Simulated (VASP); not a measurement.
# MnI2 (P-3m1) in VASP: single point with PBEsol

Aim: the single point of MnI2 with PBEsol.

All numbers are computed with VASP 6.6.1; they aren't measurements. Logs are shortened: lines on timing, memory, paths and dates and some standing lists are left out, and cuts for length are marked.

### Step 1. The structure

It takes space group P-3m1 (No. 164, trigonal). Conventional cell: a = 4.160 Å, b = 4.160 Å, c = 6.820 Å, α = 90.00°, β = 90.00°, γ = 120.00°. Around Mn (site symmetry -3m) lie 6 I at 2.95 Å. I (site symmetry 3m) is surrounded by 3 Mn at 2.95 Å.

### Step 2. Single point, PBEsol, collinear spin, typed start

File INCAR:

```
PREC = Accurate ; ENCUT = 520
EDIFF = 1E-7 ; ISMEAR = 0
SIGMA = 0.1 ; LREAL = F
LASPH = T ; NELM = 150
ALGO = Normal ; ISIF = 2
LWAVE = F ; LCHARG = F
ISPIN = 2 ; MAGMOM = 4 0 0
LORBIT = 11 ; LMAXMIX = 4
GGA = PS ; NBANDS = 24
```

File KPOINTS:

```
Automatic mesh
0
Gamma
  6 6 4
```

File POSCAR:

```
MnI2
1.0
    4.1600018707      0.0000000000      0.0000000000
   -2.0800009354      3.6026672998      0.0000000000
    0.0000000000      0.0000000000      6.8200000000
Mn I
1 2
Direct
    0.0000000000      0.0000000000      0.0000000000
    0.3333333333      0.6666666667      0.2500000000
    0.6666666667      0.3333333333      0.7500000000
```

Potentials or basis: VASP PAW PBE potentials, release 64 (Mn_pv, I).

On the command line:

```sh
$ cat potpaw_PBE.64/Mn_pv/POTCAR potpaw_PBE.64/I/POTCAR > POTCAR
$ mpirun -np 1 vasp_std > vasp.out
```

OUTCAR:

```text
PREC = Accurate
   ENCUT = 520
   EDIFF = 1E-7
   ISMEAR = 0
   LREAL = F
   LASPH = T
   NELM = 150
   ISIF = 2
   ISPIN = 2
   LORBIT = 11
   GGA = PS

 ion  position               nearest neighbor table
   1  0.000  0.000  0.000-   2 2.95   3 2.95   3 2.95   2 2.95   3 2.95   2 2.95
   2  0.333  0.667  0.250-   1 2.95   1 2.95   1 2.95
   3  0.667  0.333  0.750-   1 2.95   1 2.95   1 2.95

  LATTYP: Found a hexagonal cell.
 ALAT       =     4.1600018707
 C/A-ratio  =     1.6394223397

  Lattice vectors:

 A1 = (   4.1600018707,   0.0000000000,   0.0000000000)
 A2 = (  -2.0800009354,   3.6026672998,   0.0000000000)
 A3 = (   0.0000000000,   0.0000000000,   6.8200000000)

Analysis of symmetry for initial positions (statically):
=====================================================================
 Subroutine PRICEL returns:
 Original cell was already a primitive cell.

 Routine SETGRP: Setting up the symmetry group for a
 hexagonal supercell.

 Subroutine GETGRP returns: Found 12 space group operations
 (whereof 12 operations were pure point group operations)
 out of a pool of 24 trial point group operations.

The static configuration has the point symmetry D_3d.

Analysis of symmetry for dynamics (positions and initial velocities):
=====================================================================
 Subroutine PRICEL returns:
 Original cell was already a primitive cell.

 Routine SETGRP: Setting up the symmetry group for a
 hexagonal supercell.

 Subroutine GETGRP returns: Found 12 space group operations
 (whereof 12 operations were pure point group operations)
 out of a pool of 24 trial point group operations.

The dynamic configuration has the point symmetry D_3d.

Analysis of structural, dynamic, and magnetic symmetry:
=====================================================================
 Subroutine PRICEL returns:
 Original cell was already a primitive cell.

 Routine SETGRP: Setting up the symmetry group for a
 hexagonal supercell.

 Subroutine GETGRP returns: Found 12 space group operations
 (whereof 12 operations were pure point group operations)
 out of a pool of 24 trial point group operations.

The overall configuration has the point symmetry D_3d.

 Subroutine INISYM returns: Found 12 space group operations
 (whereof 12 operations are pure point group operations),
 and found     1 'primitive' translations

----------------------------------------------------------------------------------------

                                     Primitive cell

  volume of cell :     102.2120

  direct lattice vectors                    reciprocal lattice vectors
     4.160001871  0.000000000  0.000000000     0.240384507  0.138786060  0.000000000
    -2.080000935  3.602667300  0.000000000     0.000000000  0.277572120  0.000000000
     0.000000000  0.000000000  6.820000000     0.000000000  0.000000000  0.146627566

  length of vectors
     4.160001871  4.160001871  6.820000000     0.277572120  0.277572120  0.146627566

  position of ions in fractional coordinates (direct lattice)
     0.000000000  0.000000000  0.000000000
     0.333333333  0.666666667  0.250000000
     0.666666667  0.333333333  0.750000000

  ion indices of the primitive-cell ions
   primitive index   ion index
                 1           1
                 2           2
                 3           3

----------------------------------------------------------------------------------------

 KPOINTS: Automatic mesh

Automatic generation of k-mesh.
 Grid dimensions read from file:
 generate k-points for:    6    6    4

 Generating k-lattice:

  Cartesian coordinates                     Fractional coordinates (reciprocal lattice)
     0.040064085  0.023131010  0.000000000     0.166666667  0.000000000  0.000000000
     0.000000000  0.046262020  0.000000000     0.000000000  0.166666667  0.000000000
     0.000000000  0.000000000  0.036656891     0.000000000  0.000000000  0.250000000

  Length of vectors
     0.046262020  0.046262020  0.036656891

  Shift w.r.t. Gamma in fractional coordinates (k-lattice)
     0.000000000  0.000000000  0.000000000

 Subroutine IBZKPT returns following result:
 ===========================================

 Found     24 irreducible k-points:

 Following reciprocal coordinates:
            Coordinates               Weight
  0.000000  0.000000  0.000000      1.000000
  0.166667  0.000000  0.000000      6.000000
  0.333333  0.000000  0.000000      6.000000
  0.500000  0.000000  0.000000      3.000000
  0.166667  0.166667  0.000000      6.000000
  0.333333  0.166667  0.000000     12.000000
[... 16 lines left out ...]
  0.333333  0.166667  0.500000     12.000000
  0.333333  0.333333  0.500000      2.000000
   k-points           NKPTS =     24   k-points in BZ     NKDIM =     24   number of bands    NBANDS=     24
   number of dos      NEDOS =    301   number of ions     NIONS =      3
   total plane-waves  NPLWV =  55296
   dimension x,y,z NGX =    32 NGY =   32 NGZ =   54
   dimension x,y,z NGXF=    64 NGYF=   64 NGZF=  108
   ions per type =               1   2
   NGX,Y,Z   is equivalent  to a cutoff of  12.79, 12.79, 13.16 a.u.
   NGXF,Y,Z  is equivalent  to a cutoff of  25.58, 25.58, 26.33 a.u.
 SYSTEM =  unknown system
   PREC   = accura    normal or accurate (medium, high low for compatibility)
   ISTART =      0    job   : 0-new  1-cont  2-samecut
   ICHARG =      2    charge: 1-file 2-atom 10-const
   ISPIN  =      2    spin polarized calculation?
   LNONCOLLINEAR =      F non collinear calculations
   LSORBIT =      F    spin-orbit coupling
   LASPH  =      T    aspherical Exc in radial PAW
   ENCUT  =  520.0 eV  38.22 Ry    6.18 a.u.   7.73  7.73 12.68*2*pi/ulx,y,z
   NELM   =    150;   NELMIN=  2; NELMDL= -5     # of ELM steps
   EDIFF  = 0.1E-06   stopping-criterion for ELM
   LREAL  =      F    real-space projection
   EDIFFG = 0.1E-05   stopping-criterion for IOM
   NSW    =      0    number of steps for IOM
   IBRION =     -1    ionic relax: 0-MD 1-quasi-New 2-CG
   NFREE  =      0    steps in history (QN), initial steepest desc. (CG)
   ISIF   =      2    stress and relaxation
   ISYM   =      2    0-nonsym 1-usesym 2-fastsym
   POTIM  = 0.5000    time-step for ionic-motion
   TEBEG  =    0.0;   TEEND  =   0.0 temperature during run
   PSTRESS=    0.0 pullay stress
   NELECT =      27.0000    total number of electrons
   NUPDOWN=      -1.0000    fix difference up-down
   EMIN   =  10.00;   EMAX   =-10.00  energy-range for DOS
   EFERMI =   0.00;   METHOD = LEGACY
   ISMEAR =     0;   SIGMA  =   0.10  broadening in eV -4-tet -1-fermi 0-gaus
   EFERMI_NEDOS =   21; number of points for ismear=-14 and -15
   IALGO  =     38    algorithm
   IMIX   =      4    mixing-type and parameters
     AMIX     =   0.40;   BMIX     =  1.00
     AMIX_MAG =   1.60;   BMIX_MAG =  1.00
  volume/ion in A,a.u.               =      34.07       229.92
  Fermi-wavevector in a.u.,A,eV,Ry     =   1.050418  1.985002 15.012363  1.103378
  Thomas-Fermi vector in A             =   2.185420
   LORBIT       =     11    0 simple, 1 ext, 2 COOP (PROOUT), +10 PAW based schemes
   GGA     = PS    functional components
   LHFCALC =     F    Hartree Fock is set to
   AEXX    =    0.0000 exact exchange contribution
   IVDW    =     0    specifies the selected vdW correction
   LEPSILON=     F    determine dielectric tensor
   LRPA    =     F    only Hartree local field effects (RPA)
 spin polarized calculation
 Gauss-broadening in eV      SIGMA  =   0.10
  energy-cutoff  :      520.00
  volume of cell :      102.21
 maximum number of plane-waves:      2798
 NGX is ok and might be reduce to    32
   NGX = 15   NGY = 15   NGZ = 25

 number of electron      27.0000005 magnetization       4.9999603

 Free energy of the ion-electron system (eV)
  ---------------------------------------------------
  ext. energy  EPLUGINS =         0.00000000
  ---------------------------------------------------
  free energy    TOTEN  =       -14.17680952 eV

  energy without entropy =      -14.17680952  energy(sigma->0) =      -14.17680952

 E-fermi :   3.9723     XC(G=0):  -8.7667

 val. band max:        3.4427525614   @ k =   0.0000   0.0000   0.5000
 cond. band min:       4.5299026560   @ k =   0.5000   0.0000   0.0000
 fundamental gap:      1.0871500945
 Fermi energy:         3.9723396635

 spin component 1

 k-point     1 :       0.0000    0.0000    0.0000
  band No.  band energies     occupation
      1     -46.6449      1.00000
      2     -46.6449      1.00000
      3     -46.6351      1.00000
      4      -9.4934      1.00000
      5      -8.7709      1.00000
      6      -1.2531      1.00000
[... 16 lines left out ...]
     23      12.0708      0.00000
     24      12.4008      0.00000
[... 597 lines left out ...]
      1     -46.6457      1.00000
      2     -46.6457      1.00000
      3     -46.6349      1.00000
      4      -8.6302      1.00000
      5      -8.6302      1.00000
      6      -0.6516      1.00000
[... 16 lines left out ...]
     23      11.8907      0.00000
     24      12.0339      0.00000
 Fermi energy:         3.9723396635

 spin component 2

 k-point     1 :       0.0000    0.0000    0.0000
  band No.  band energies     occupation
      1     -42.0092      1.00000
      2     -42.0092      1.00000
      3     -41.9980      1.00000
      4      -9.3521      1.00000
      5      -8.6639      1.00000
      6      -0.8068      1.00000
[... 16 lines left out ...]
     23      12.6716      0.00000
     24      13.0652      0.00000
[... 598 lines left out ...]
      2     -42.0102      1.00000
      3     -41.9976      1.00000
      4      -8.5185      1.00000
      5      -8.5185      1.00000
      6      -0.1308      1.00000
[... 16 lines left out ...]
     23      12.1300      0.00000
     24      12.4738      0.00000

------------------------ aborting loop because EDIFF is reached ----------------------------------------

  FORCE on cell =-STRESS in cart. coord.  units (eV):
  Direction    XX          YY          ZZ          XY          YZ          ZX
  --------------------------------------------------------------------------------------
  -------------------------------------------------------------------------------------
  Total       -1.5722471     -1.5722471     -1.5543941      0.0000000     -0.0000000      0.0000000
  in kB      -24.6450287    -24.6450287    -24.3651814      0.0000000     -0.0000000      0.0000000
  external PRESSURE =     -24.5517462 kB  Pullay stress =       0.0000000 kB

 VOLUME and BASIS-vectors are now :
 -----------------------------------------------------------------------------
  energy-cutoff  :      520.00
  volume of cell :      102.21
      direct lattice vectors                 reciprocal lattice vectors
     4.160001871  0.000000000  0.000000000     0.240384507  0.138786060  0.000000000
    -2.080000935  3.602667300  0.000000000     0.000000000  0.277572120  0.000000000
     0.000000000  0.000000000  6.820000000     0.000000000  0.000000000  0.146627566

 POSITION                                       TOTAL-FORCE (eV/Angst)
 -----------------------------------------------------------------------------------
      0.00000      0.00000      0.00000        -0.000000      0.000000      0.000000
     -0.00000      2.40178      1.70500         0.000000      0.000000     -0.526416
      2.08000      1.20089      5.11500        -0.000000     -0.000000      0.526416
 -----------------------------------------------------------------------------------
    total drift:                               -0.000000     -0.000000      0.000000

  FREE ENERGIE OF THE ION-ELECTRON SYSTEM (eV)
  ---------------------------------------------------
  free  energy   TOTEN  =       -14.1768095174 eV

  energy  without entropy=      -14.1768095174  energy(sigma->0) =      -14.17680952

 total charge

# of ion       s       p       d       tot
------------------------------------------
    1        0.205   6.133   4.900  11.237
    2        1.509   2.758   0.018   4.284
    3        1.509   2.758   0.018   4.284
--------------------------------------------------
tot          3.223  11.648   4.935  19.806

 magnetization (x)

# of ion       s       p       d       tot
------------------------------------------
    1        0.039   0.026   4.320   4.384
    2        0.008   0.080   0.005   0.092
    3        0.008   0.080   0.005   0.092
--------------------------------------------------
tot          0.054   0.186   4.329   4.569
```

Wall time 3.4 min (1 thread of AMD EPYC 7R13 (Zen 3), shared host); peak memory 0.28 GiB.

Results:

| Item | Value |
| --- | --- |
| Free energy | -14.1768 eV |
| Pressure | -2.5 GPa |
| Largest force | 0.526 eV/Å |
| Band gap on the k mesh | 1.09 eV, indirect (least direct gap 1.23 eV) |
| Net moment | 5.00 μB per cell |
| Site moments | Mn +4.38; I +0.09 μB |
| Valence electrons inside the program's atomic spheres | Mn 11.24; I 4.28 |

Forces on the atoms (eV/Å):
```
Mn   0.000  0.000  0.000
I    0.000  0.000 -0.526
I    0.000  0.000  0.526
```

Caveat: the PAW data sets were made with another functional, which shifts forces and pressure a little; spin-orbit coupling is left out, which moves the levels of the heavy elements; the cell's inner coordinates are idealised or old, which leaves forces on the atoms; this functional lacks dispersion, which binds the layers, so the pressure and a relaxed spacing across them are unreliable.
